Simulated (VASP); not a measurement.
# NbRu3 (Pm-3m) in VASP: a series of runs

NbRu3 is run at these levels: LDA, BLYP; tasks: single point.

Everything below comes from runs of VASP 6.6.1. Logs are shortened: lines on timing, memory, paths and dates and some standing lists are left out, and cuts for length are marked.

**1. The cell of the first run**

It takes space group Pm-3m (No. 221, cubic). Conventional cell: a = 3.880 Å, b = 3.880 Å, c = 3.880 Å, α = 90.00°, β = 90.00°, γ = 90.00°. Within 3.6 Å of Nb (site symmetry m-3m) lie 12 Ru at 2.74 Å. Within 3.6 Å of Ru (site symmetry 4/mmm) lie 4 Nb at 2.74 Å and 8 Ru at 2.74 Å.

**2. Single point, LDA**

INCAR

```
SYSTEM = NbRu3
PREC     = Accurate       ! precision mode
ENCUT    = 500            ! plane-wave cutoff, eV
EDIFF    = 1E-6           ! SCF threshold, eV
ISMEAR   = 1              ! smearing method
SIGMA    = 0.05           ! smearing width, eV
LREAL    = .FALSE.        ! projectors in reciprocal space
LASPH    = .TRUE.         ! aspherical terms in the spheres
NELM     = 120            ! most SCF steps
ALGO     = Normal         ! electronic algorithm
ISIF     = 2              ! what is computed and relaxed
LWAVE    = .FALSE.        ! write WAVECAR
LCHARG   = .FALSE.        ! write CHGCAR
NBANDS   = 36             ! bands
GGA_COMPAT= .FALSE.
```

KPOINTS

```
Automatic mesh
0
G
  6 6 6
  0 0 0
```

POSCAR

```
NbRu3
1.0
    3.8800000000      0.0000000000      0.0000000000
    0.0000000000      3.8800000000      0.0000000000
    0.0000000000      0.0000000000      3.8800000000
Nb Ru
1 3
Direct
    0.0000000000      0.0000000000      0.0000000000
    0.0000000000      0.5000000000      0.5000000000
    0.5000000000      0.0000000000      0.5000000000
    0.5000000000      0.5000000000      0.0000000000
```

Potentials or basis: VASP PAW LDA potentials, release 64 (Nb_sv, Ru_pv).

The run is started by

```
$ cat potpaw_LDA.64/Nb_sv/POTCAR potpaw_LDA.64/Ru_pv/POTCAR > POTCAR
$ mpirun -np 1 vasp_std > vasp.out
```

OUTCAR:

```text
SYSTEM = NbRu3
   PREC = Accurate
   ENCUT = 500
   EDIFF = 1E-6
   ISMEAR = 1
   LREAL = .FALSE.
   LASPH = .TRUE.
   NELM = 120
   ISIF = 2

 ion  position               nearest neighbor table
   1  0.000  0.000  0.000-   2 2.74   3 2.74   4 2.74   2 2.74   3 2.74   2 2.74   4 2.74   2 2.74
                             3 2.74   4 2.74   3 2.74   4 2.74
   2  0.000  0.500  0.500-   1 2.74   3 2.74   4 2.74   1 2.74   4 2.74   1 2.74   3 2.74   1 2.74
                             3 2.74   4 2.74   4 2.74   3 2.74
   3  0.500  0.000  0.500-   1 2.74   2 2.74   4 2.74   1 2.74   4 2.74   2 2.74   4 2.74   4 2.74
                             1 2.74   2 2.74   1 2.74   2 2.74
   4  0.500  0.500  0.000-   1 2.74   2 2.74   3 2.74   2 2.74   3 2.74   1 2.74   3 2.74   3 2.74
                             1 2.74   2 2.74   2 2.74   1 2.74

  LATTYP: Found a simple cubic cell.
 ALAT       =     3.8800000000

  Lattice vectors:

 A1 = (   3.8800000000,   0.0000000000,   0.0000000000)
 A2 = (   0.0000000000,   3.8800000000,   0.0000000000)
 A3 = (   0.0000000000,   0.0000000000,   3.8800000000)

Analysis of symmetry for initial positions (statically):
=====================================================================
 Subroutine PRICEL returns:
 Original cell was already a primitive cell.

 Routine SETGRP: Setting up the symmetry group for a
 simple cubic supercell.

 Subroutine GETGRP returns: Found 48 space group operations
 (whereof 48 operations were pure point group operations)
 out of a pool of 48 trial point group operations.

The static configuration has the point symmetry O_h .

Analysis of symmetry for dynamics (positions and initial velocities):
=====================================================================
 Subroutine PRICEL returns:
 Original cell was already a primitive cell.

 Routine SETGRP: Setting up the symmetry group for a
 simple cubic supercell.

 Subroutine GETGRP returns: Found 48 space group operations
 (whereof 48 operations were pure point group operations)
 out of a pool of 48 trial point group operations.

The dynamic configuration has the point symmetry O_h .

 Subroutine INISYM returns: Found 48 space group operations
 (whereof 48 operations are pure point group operations),
 and found     1 'primitive' translations

----------------------------------------------------------------------------------------

                                     Primitive cell

  volume of cell :      58.4111

[... 79 lines left out ...]
   ISTART =      0    job   : 0-new  1-cont  2-samecut
   ICHARG =      2    charge: 1-file 2-atom 10-const
   ISPIN  =      1    spin polarized calculation?
   LNONCOLLINEAR =      F non collinear calculations
   LSORBIT =      F    spin-orbit coupling
   LASPH  =      T    aspherical Exc in radial PAW
   ENCUT  =  500.0 eV  36.75 Ry    6.06 a.u.   7.07  7.07  7.07*2*pi/ulx,y,z
   NELM   =    120;   NELMIN=  2; NELMDL= -5     # of ELM steps
   EDIFF  = 0.1E-05   stopping-criterion for ELM
   LREAL  =      F    real-space projection
[... 7 lines left out ...]
   TEBEG  =    0.0;   TEEND  =   0.0 temperature during run
   PSTRESS=    0.0 pullay stress
   NELECT =      55.0000    total number of electrons
   NUPDOWN=      -1.0000    fix difference up-down
   EMIN   =  10.00;   EMAX   =-10.00  energy-range for DOS
   EFERMI =   0.00;   METHOD = LEGACY
   ISMEAR =     1;   SIGMA  =   0.05  broadening in eV -4-tet -1-fermi 0-gaus
   EFERMI_NEDOS =   21; number of points for ismear=-14 and -15
   IALGO  =     38    algorithm
   IMIX   =      4    mixing-type and parameters
     AMIX     =   0.40;   BMIX     =  1.00
     AMIX_MAG =   1.60;   BMIX_MAG =  1.00
  volume/ion in A,a.u.               =      14.60        98.54
  Fermi-wavevector in a.u.,A,eV,Ry     =   1.604590  3.032235 35.031031  2.574708
  Thomas-Fermi vector in A             =   2.701070
   LORBIT       =      0    0 simple, 1 ext, 2 COOP (PROOUT), +10 PAW based schemes
   GGA     = CA    functional components
   LHFCALC =     F    Hartree Fock is set to
   AEXX    =    0.0000 exact exchange contribution
   IVDW    =     0    specifies the selected vdW correction
   LEPSILON=     F    determine dielectric tensor
   LRPA    =     F    only Hartree local field effects (RPA)
 non-spin polarized calculation
 Methfessel and Paxton  Order N= 1 SIGMA  =   0.05
  energy-cutoff  :      500.00
  volume of cell :       58.41
 maximum number of plane-waves:      1503
   NGX = 15   NGY = 15   NGZ = 15

 number of electron      54.9999977 magnetization

 Free energy of the ion-electron system (eV)
  ---------------------------------------------------
  ext. energy  EPLUGINS =         0.00000000
  ---------------------------------------------------
  free energy    TOTEN  =       -43.72937051 eV

  energy without entropy =      -43.73067138  energy(sigma->0) =      -43.72980414

 E-fermi :  12.0396     XC(G=0): -13.9127

 val. band max:       12.0345247353   @ k =   0.1667   0.1667   0.0000
 cond. band min:      12.0757578408   @ k =   0.1667   0.1667   0.0000
 fundamental gap:      0.0412331055
 Fermi energy:        12.0395587704

 k-point     1 :       0.0000    0.0000    0.0000
  band No.  band energies     occupation
      1     -42.3735      2.00000
      2     -30.5319      2.00000
      3     -30.5319      2.00000
      4     -30.5319      2.00000
      5     -30.1230      2.00000
      6     -30.1230      2.00000
[... 769 lines left out ...]
     35      15.4981      0.00000
     36      15.8723      0.00000

------------------------ aborting loop because EDIFF is reached ----------------------------------------

  FORCE on cell =-STRESS in cart. coord.  units (eV):
  Direction    XX          YY          ZZ          XY          YZ          ZX
  --------------------------------------------------------------------------------------
  -------------------------------------------------------------------------------------
  Total       -4.0865951     -4.0865951     -4.0865951      0.0000000      0.0000000      0.0000000
  in kB     -112.0926193   -112.0926193   -112.0926193      0.0000000      0.0000000      0.0000000
  external PRESSURE =    -112.0926193 kB  Pullay stress =       0.0000000 kB

 VOLUME and BASIS-vectors are now :
 -----------------------------------------------------------------------------
  energy-cutoff  :      500.00
  volume of cell :       58.41
      direct lattice vectors                 reciprocal lattice vectors
     3.880000000  0.000000000  0.000000000     0.257731959  0.000000000  0.000000000
     0.000000000  3.880000000  0.000000000     0.000000000  0.257731959  0.000000000
     0.000000000  0.000000000  3.880000000     0.000000000  0.000000000  0.257731959

 POSITION                                       TOTAL-FORCE (eV/Angst)
 -----------------------------------------------------------------------------------
      0.00000      0.00000      0.00000         0.000000      0.000000      0.000000
      0.00000      1.94000      1.94000         0.000000      0.000000      0.000000
      1.94000      0.00000      1.94000         0.000000      0.000000      0.000000
      1.94000      1.94000      0.00000         0.000000      0.000000      0.000000
 -----------------------------------------------------------------------------------
    total drift:                                0.000000      0.000000      0.000000

  FREE ENERGIE OF THE ION-ELECTRON SYSTEM (eV)
  ---------------------------------------------------
  free  energy   TOTEN  =       -43.7293705133 eV

  energy  without entropy=      -43.7306713831  energy(sigma->0) =      -43.72980414
```

stdout:

```text
POSCAR found type information on POSCAR NbRu
 POSCAR found :  2 types and       4 ions
 scaLAPACK will be used
 LDA part: xc-table for (Slater(with rela. corr.)+CA(PZ))
 , standard interpolation
 POSCAR, INCAR and KPOINTS ok, starting setup
 FFT: planning ... GRIDC
 FFT: planning ... GRID_SOFT
 FFT: planning ... GRID
 WAVECAR not read
 entering main loop
```

Wall time 57 s (1 thread of Intel Xeon 8481C, shared host); peak memory 0.16 GiB.

What came out:

```
Free energy            : -43.7294 eV
Pressure               : -11.2 GPa
Band gap on the k mesh : zero (an odd number of electrons rules out a gap without spin polarisation)
```

Caveat: the cell stands under tension.

**3. Single point, BLYP**

INCAR

```
SYSTEM = NbRu3
AGGAC = 1.0
AGGAX = 1.0
ALDAC = 0.0
ALDAX = 1.0
ALGO = Normal
EDIFF = 1E-6
ENCUT = 500
GGA = B5
GGA_COMPAT = .FALSE.
ISIF = 2
ISMEAR = 1
LASPH = .TRUE.
LCHARG = .FALSE.
LREAL = .FALSE.
LWAVE = .FALSE.
NBANDS = 36
NELM = 120
PREC = Accurate
SIGMA = 0.05
```

KPOINTS

```
k-points
0
G
  6 6 6
  0 0 0
```

POSCAR is that of step 2.

Potentials or basis: VASP PAW PBE potentials, release 64 (Nb_sv, Ru_pv).

The run is started by

```
$ cat potpaw_PBE.64/Nb_sv/POTCAR potpaw_PBE.64/Ru_pv/POTCAR > POTCAR
$ mpirun -np 1 vasp_std > vasp.out
```

It took 60 s on 1 thread of Intel Xeon 8481C, shared host; peak memory 0.17 GiB.

Results (log left out):

```
Free energy            : -33.0857 eV
Pressure               : 14.9 GPa
Band gap on the k mesh : zero (an odd number of electrons rules out a gap without spin polarisation)
```

Levels at points of the mesh, in eV from the Fermi level:
| k point | band 24 | band 25 | band 26 | band 27 | band 28 | band 29 | band 30 | band 31 |
| --- | --- | --- | --- | --- | --- | --- | --- | --- |
| (0.00, 0.00, 0.00) | 0.38 | 0.38 | 1.71 | 2.22 | 2.22 | 2.22 | 3.50 | 3.50 |
| (0.50, 0.00, 0.00) | -1.06 | -0.77 | -0.47 | -0.47 | -0.37 | 0.79 | 1.01 | 1.01 |
| (0.50, 0.50, 0.00) | -2.55 | -1.70 | -1.01 | -0.99 | -0.99 | -0.19 | -0.07 | 1.47 |
| (0.50, 0.50, 0.50) | -1.54 | -1.54 | 1.27 | 1.75 | 1.75 | 1.75 | 1.84 | 1.84 |

Caveat: the cell stands under pressure; the PAW data sets were made with another functional, which shifts forces and pressure a little.

The gap in the log of VASP goes by the Fermi energy; the results here count the filled bands.